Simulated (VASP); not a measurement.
# KLuS2 (R-3m) in VASP: further runs

Runs on KLuS2. Level: PBEsol. Tasks: single point.

All numbers are computed with VASP 6.6.1; they aren't measurements. Logs are shortened: lines on timing, memory, paths and dates and some standing lists are left out, and cuts for length are marked.

## 1. The cell of the first run

It takes space group R-3m (No. 166, trigonal). Conventional cell: a = 3.909 Å, b = 3.909 Å, c = 21.712 Å, α = 90.00°, β = 90.00°, γ = 120.00°. Within 4.1 Å of K (site symmetry -3m) lie 6 S at 3.13 Å and 6 K at 3.91 Å. Within 3.5 Å of Lu (site symmetry -3m) lie 6 S at 2.68 Å. S (site symmetry 3m) has 3 Lu at 2.68 Å and 3 K at 3.13 Å within 3.5 Å.

## 2. Single point, PBEsol

Input file INCAR:

```
SYSTEM = KLuS2
PREC = Accurate ; ENCUT = 520
EDIFF = 1E-6 ; ISMEAR = 0
SIGMA = 0.02 ; LREAL = .FALSE.
LASPH = .TRUE. ; NELM = 100
ALGO = Normal ; ISIF = 2
LWAVE = .FALSE. ; LCHARG = .FALSE.
GGA = PS ; NBANDS = 31
```

Input file KPOINTS:

```
Automatic mesh
0
G
  9 9 9
  0 0 0
```

Input file POSCAR:

```
KLuS2
1.0
    1.9544882961      1.1284243439      7.2372713016
   -1.9544882961      1.1284243439      7.2372713016
    0.0000000000     -2.2568486878      7.2372713016
K Lu S
1 1 2
Direct
    0.0000000000      0.0000000000      0.0000000000
    0.5000000000      0.5000000000      0.5000000000
    0.2334093149      0.2334093149      0.2334093149
    0.7665906851      0.7665906851      0.7665906851
```

Potentials or basis: VASP PAW PBE potentials, release 64 (K_sv, Lu, S).

The run is started by

```sh
$ cat potpaw_PBE.64/K_sv/POTCAR potpaw_PBE.64/Lu/POTCAR potpaw_PBE.64/S/POTCAR > POTCAR
$ mpirun -np 1 vasp_std > vasp.out
```

OUTCAR:

```text
SYSTEM = KLuS2
   PREC = Accurate
   ENCUT = 520
   EDIFF = 1E-6
   ISMEAR = 0
   LREAL = .FALSE.
   LASPH = .TRUE.
   NELM = 100
   ISIF = 2
   GGA = PS

 ion  position               nearest neighbor table
   1  0.000  0.000  0.000-   4 3.13   4 3.13   3 3.13   3 3.13   4 3.13   3 3.13
   2  0.500  0.500  0.500-   3 2.68   3 2.68   4 2.68   4 2.68   3 2.68   4 2.68
   3  0.233  0.233  0.233-   2 2.68   2 2.68   2 2.68   1 3.13   1 3.13   1 3.13
   4  0.767  0.767  0.767-   2 2.68   2 2.68   2 2.68   1 3.13   1 3.13   1 3.13

  LATTYP: Found a trigonal (rhomboedric) cell.
 ALAT       =     7.5809934634
 COS(alpha) =     0.8670636043

  Lattice vectors:

 A1 = (   1.9544882961,   1.1284243439,   7.2372713016)
 A2 = (  -1.9544882961,   1.1284243439,   7.2372713016)
 A3 = (   0.0000000000,  -2.2568486878,   7.2372713016)

Analysis of symmetry for initial positions (statically):
=====================================================================
 Subroutine PRICEL returns:
 Original cell was already a primitive cell.

 Routine SETGRP: Setting up the symmetry group for a
 trigonal (rhombohedral) supercell.

 Subroutine GETGRP returns: Found 12 space group operations
 (whereof 12 operations were pure point group operations)
 out of a pool of 12 trial point group operations.

The static configuration has the point symmetry D_3d.

Analysis of symmetry for dynamics (positions and initial velocities):
=====================================================================
 Subroutine PRICEL returns:
 Original cell was already a primitive cell.

 Routine SETGRP: Setting up the symmetry group for a
 trigonal (rhombohedral) supercell.

 Subroutine GETGRP returns: Found 12 space group operations
 (whereof 12 operations were pure point group operations)
 out of a pool of 12 trial point group operations.

The dynamic configuration has the point symmetry D_3d.

 Subroutine INISYM returns: Found 12 space group operations
 (whereof 12 operations are pure point group operations),
 and found     1 'primitive' translations

----------------------------------------------------------------------------------------

                                     Primitive cell

  volume of cell :      95.7705

  direct lattice vectors                    reciprocal lattice vectors
     1.954488296  1.128424344  7.237271302     0.255821435  0.147698574  0.046057875
    -1.954488296  1.128424344  7.237271302    -0.255821435  0.147698574  0.046057875
     0.000000000 -2.256848688  7.237271302     0.000000000 -0.295397148  0.046057875
[... 89 lines left out ...]
   LREAL  =      F    real-space projection
   EDIFFG = 0.1E-04   stopping-criterion for IOM
   NSW    =      0    number of steps for IOM
   IBRION =     -1    ionic relax: 0-MD 1-quasi-New 2-CG
   NFREE  =      0    steps in history (QN), initial steepest desc. (CG)
   ISIF   =      2    stress and relaxation
   ISYM   =      2    0-nonsym 1-usesym 2-fastsym
   POTIM  = 0.5000    time-step for ionic-motion
   TEBEG  =    0.0;   TEEND  =   0.0 temperature during run
   PSTRESS=    0.0 pullay stress
   NELECT =      46.0000    total number of electrons
   NUPDOWN=      -1.0000    fix difference up-down
   EMIN   =  10.00;   EMAX   =-10.00  energy-range for DOS
   EFERMI =   0.00;   METHOD = LEGACY
   ISMEAR =     0;   SIGMA  =   0.02  broadening in eV -4-tet -1-fermi 0-gaus
   EFERMI_NEDOS =   21; number of points for ismear=-14 and -15
   IALGO  =     38    algorithm
   IMIX   =      4    mixing-type and parameters
     AMIX     =   0.40;   BMIX     =  1.00
     AMIX_MAG =   1.60;   BMIX_MAG =  1.00
  volume/ion in A,a.u.               =      23.94       161.57
  Fermi-wavevector in a.u.,A,eV,Ry     =   1.282085  2.422790 22.364475  1.643743
  Thomas-Fermi vector in A             =   2.414417
   LORBIT       =      0    0 simple, 1 ext, 2 COOP (PROOUT), +10 PAW based schemes
   GGA     = PS    functional components
   LHFCALC =     F    Hartree Fock is set to
   AEXX    =    0.0000 exact exchange contribution
   IVDW    =     0    specifies the selected vdW correction
   LEPSILON=     F    determine dielectric tensor
   LRPA    =     F    only Hartree local field effects (RPA)
 non-spin polarized calculation
 Gauss-broadening in eV      SIGMA  =   0.02
  energy-cutoff  :      520.00
  volume of cell :       95.77
 maximum number of plane-waves:      2610
   NGX = 29   NGY = 29   NGZ = 29

 number of electron      46.0000001 magnetization

 Free energy of the ion-electron system (eV)
  ---------------------------------------------------
  ext. energy  EPLUGINS =         0.00000000
  ---------------------------------------------------
  free energy    TOTEN  =       -22.35363280 eV

  energy without entropy =      -22.35363280  energy(sigma->0) =      -22.35363280

 E-fermi :   2.0365     XC(G=0):  -9.6362

 val. band max:        1.8811295617   @ k =   0.0000   0.0000   0.0000
 cond. band min:       4.0106260548   @ k =  -0.4444  -0.4444   0.1111
 fundamental gap:      2.1294964931
 Fermi energy:         2.0365009552

 k-point     1 :       0.0000    0.0000    0.0000
  band No.  band energies     occupation
      1     -53.0438      2.00000
      2     -27.0459      2.00000
      3     -23.7926      2.00000
      4     -23.6758      2.00000
      5     -23.6758      2.00000
      6     -10.8856      2.00000
[... 805 lines left out ...]
     30       8.6296      0.00000
     31       9.3682      0.00000

 [... further k-points ...]

------------------------ aborting loop because EDIFF is reached ----------------------------------------

  FORCE on cell =-STRESS in cart. coord.  units (eV):
  Direction    XX          YY          ZZ          XY          YZ          ZX
  --------------------------------------------------------------------------------------
  -------------------------------------------------------------------------------------
  Total        0.1047233      0.1047233      0.1122445      0.0000000     -0.0000000      0.0000000
  in kB        1.7519521      1.7519521      1.8777776      0.0000000     -0.0000000      0.0000000
  external PRESSURE =       1.7938939 kB  Pullay stress =       0.0000000 kB

 VOLUME and BASIS-vectors are now :
 -----------------------------------------------------------------------------
  energy-cutoff  :      520.00
  volume of cell :       95.77
      direct lattice vectors                 reciprocal lattice vectors
     1.954488296  1.128424344  7.237271302     0.255821435  0.147698574  0.046057875
    -1.954488296  1.128424344  7.237271302    -0.255821435  0.147698574  0.046057875
     0.000000000 -2.256848688  7.237271302     0.000000000 -0.295397148  0.046057875

 POSITION                                       TOTAL-FORCE (eV/Angst)
 -----------------------------------------------------------------------------------
      0.00000      0.00000      0.00000         0.000000     -0.000000      0.000000
      0.00000      0.00000     10.85591        -0.000000      0.000000      0.000000
      0.00000      0.00000      5.06774         0.000000     -0.000000      0.020452
      0.00000      0.00000     16.64407         0.000000     -0.000000     -0.020452
 -----------------------------------------------------------------------------------
    total drift:                               -0.000000     -0.000000      0.000000

  FREE ENERGIE OF THE ION-ELECTRON SYSTEM (eV)
  ---------------------------------------------------
  free  energy   TOTEN  =       -22.3536327997 eV

  energy  without entropy=      -22.3536327997  energy(sigma->0) =      -22.35363280
```

OSZICAR:

```text
N       E                     dE             d eps       ncg     rms          rms(c)
DAV:   1     0.323450921545E+03    0.32345E+03   -0.19449E+04  7713   0.395E+03
DAV:   2     0.177150003988E+02   -0.30574E+03   -0.28809E+03  6410   0.635E+02
DAV:   3    -0.202923679934E+02   -0.38007E+02   -0.37262E+02  7340   0.122E+02
DAV:   4    -0.232398570661E+02   -0.29475E+01   -0.29282E+01  8748   0.324E+01
DAV:   5    -0.233415696195E+02   -0.10171E+00   -0.10161E+00  7689   0.444E+00    0.873E+00
DAV:   6    -0.223547614825E+02    0.98681E+00   -0.14426E+00  8699   0.612E+01    0.557E+00
DAV:   7    -0.223755705503E+02   -0.20809E-01   -0.24674E+00  7196   0.790E+00    0.326E+00
DAV:   8    -0.223512610967E+02    0.24309E-01   -0.28735E-01  7197   0.697E+00    0.148E+00
DAV:   9    -0.223527757138E+02   -0.15146E-02   -0.25504E-02  8216   0.232E+00    0.266E-01
DAV:  10    -0.223532463648E+02   -0.47065E-03   -0.37809E-03  8555   0.451E-01    0.146E-01
DAV:  11    -0.223535335516E+02   -0.28719E-03   -0.39401E-04  7408   0.111E-01    0.586E-02
DAV:  12    -0.223536217498E+02   -0.88198E-04   -0.12583E-04  7151   0.109E-01    0.118E-02
DAV:  13    -0.223536313845E+02   -0.96346E-05   -0.29881E-05  6821   0.259E-02    0.528E-03
DAV:  14    -0.223536326981E+02   -0.13136E-05   -0.26017E-06  6078   0.979E-03    0.203E-03
DAV:  15    -0.223536327997E+02   -0.10169E-06   -0.58654E-07  4821   0.104E-02
   1 F= -.22353633E+02 E0= -.22353633E+02  d E =-.190899E-30
```

stdout:

```text
POSCAR found type information on POSCAR K LuS
 POSCAR found :  3 types and       4 ions
 scaLAPACK will be used
 -----------------------------------------------------------------------------
|                                                                             |
|                                                                             |
|     You enforced a specific xc type in the INCAR file but a different       |
|     I HOPE YOU KNOW WHAT YOU ARE DOING!                                     |
|                                                                             |
 -----------------------------------------------------------------------------

 LDA part: xc-table for (Slater+PW92), standard interpolation
 POSCAR, INCAR and KPOINTS ok, starting setup
 FFT: planning ... GRIDC
 FFT: planning ... GRID_SOFT
 FFT: planning ... GRID
 WAVECAR not read
 entering main loop
```

Wall time 12 min (1 thread of Intel Xeon Platinum 8259CL at 2.50GHz (Skylake/Cascade Lake), shared host); peak memory 0.59 GiB.

Results:

| Property | Result |
| --- | --- |
| Free energy | -22.3536 eV |
| Pressure | 0.2 GPa |
| Largest force | 0.020 eV/Å |
| Band gap on the k mesh | 2.13 eV (least direct gap 2.99 eV) |

Forces on the atoms (eV/Å):
```
K    0.000  0.000  0.000
Lu   0.000  0.000  0.000
S    0.000  0.000  0.020
S    0.000  0.000 -0.020
```

Levels at points of the mesh, in eV from the valence-band top:
```csv
k point,band 20,band 21,band 22,band 23,band 24,band 25,band 26,band 27
"(0.00, 0.00, 0.00)",-1.82,-0.36,0.00,0.00,3.48,3.62,3.62,3.71
```

Caveat: the PAW data sets were made with another functional, which shifts forces and pressure a little; spin-orbit coupling is left out, which moves the levels of the heavy elements.

## 3. Single point, PBEsol

This run uses another cell than the first one, of 24.61 Å³/atom.

Input file INCAR:

```
PREC     = Accurate       # precision mode
ENCUT    = 520            # plane-wave cutoff, eV
EDIFF    = 1E-6           # SCF threshold, eV
ISMEAR   = 0              # smearing method
SIGMA    = 0.1            # smearing width, eV
LREAL    = False          # projectors in reciprocal space
LASPH    = True           # aspherical terms in the spheres
NELM     = 100            # most SCF steps
ALGO     = Normal         # electronic algorithm
ISIF     = 2              # what is computed and relaxed
LWAVE    = False          # write WAVECAR
LCHARG   = False          # write CHGCAR
GGA      = PS             # functional
NBANDS   = 31             # bands
```

Input file KPOINTS:

```
regular mesh
0
Gamma
  6 6 6
```

Input file POSCAR:

```
KLuS2
1.0
    1.9745000000      1.1399781065      7.2903333333
   -1.9745000000      1.1399781065      7.2903333333
    0.0000000000     -2.2799562130      7.2903333333
K Lu S
1 1 2
Direct
    0.0000000000      0.0000000000      0.0000000000
    0.5000000000      0.5000000000      0.5000000000
    0.2336900000      0.2336900000      0.2336900000
    0.7663100000      0.7663100000      0.7663100000
```

Potentials or basis: VASP PAW PBE potentials, release 64 (K_sv, Lu, S).

The run is started by

```sh
$ cat potpaw_PBE.64/K_sv/POTCAR potpaw_PBE.64/Lu/POTCAR potpaw_PBE.64/S/POTCAR > POTCAR
$ mpirun -np 1 vasp_std > vasp.out
```

Wall time 9.8 min (1 thread of Intel Xeon Platinum 8259CL at 2.50GHz (Skylake/Cascade Lake), shared host); peak memory 0.56 GiB.

The run converged. Its results:

```
Free energy            : -22.3397 eV
Pressure               : -1.5 GPa
Largest force          : 0.181 eV/Å
Band gap on the k mesh : 2.16 eV (least direct gap 3.01 eV)
```

Forces on the atoms (eV/Å):
```
K    0.000  0.000  0.000
Lu   0.000  0.000  0.000
S    0.000  0.000 -0.181
S    0.000  0.000  0.181
```

Stress tensor (GPa, compression positive):
```
-1.55  0.00  0.00
 0.00 -1.55  0.00
 0.00  0.00 -1.39
```

Levels at points of the mesh, in eV from the valence-band top:
```csv
k point,band 20,band 21,band 22,band 23,band 24,band 25,band 26,band 27
"(0.00, 0.00, 0.00)",-1.73,-0.34,0.00,0.00,3.46,3.63,3.63,3.64
"(0.50, 0.00, 0.00)",-1.59,-1.52,-1.29,-0.94,2.62,4.69,5.22,5.68
"(0.50, 0.50, 0.00)",-1.68,-1.59,-0.92,-0.85,2.16,4.81,5.28,5.62
"(0.50, 0.50, 0.50)",-1.68,-1.21,-0.11,-0.11,3.64,3.70,3.70,4.67
```

Caveat: the PAW data sets were made with another functional, which shifts forces and pressure a little; spin-orbit coupling is left out, which moves the levels of the heavy elements. Expect the measured gap to be larger: semilocal functionals such as PBEsol lack the derivative discontinuity.
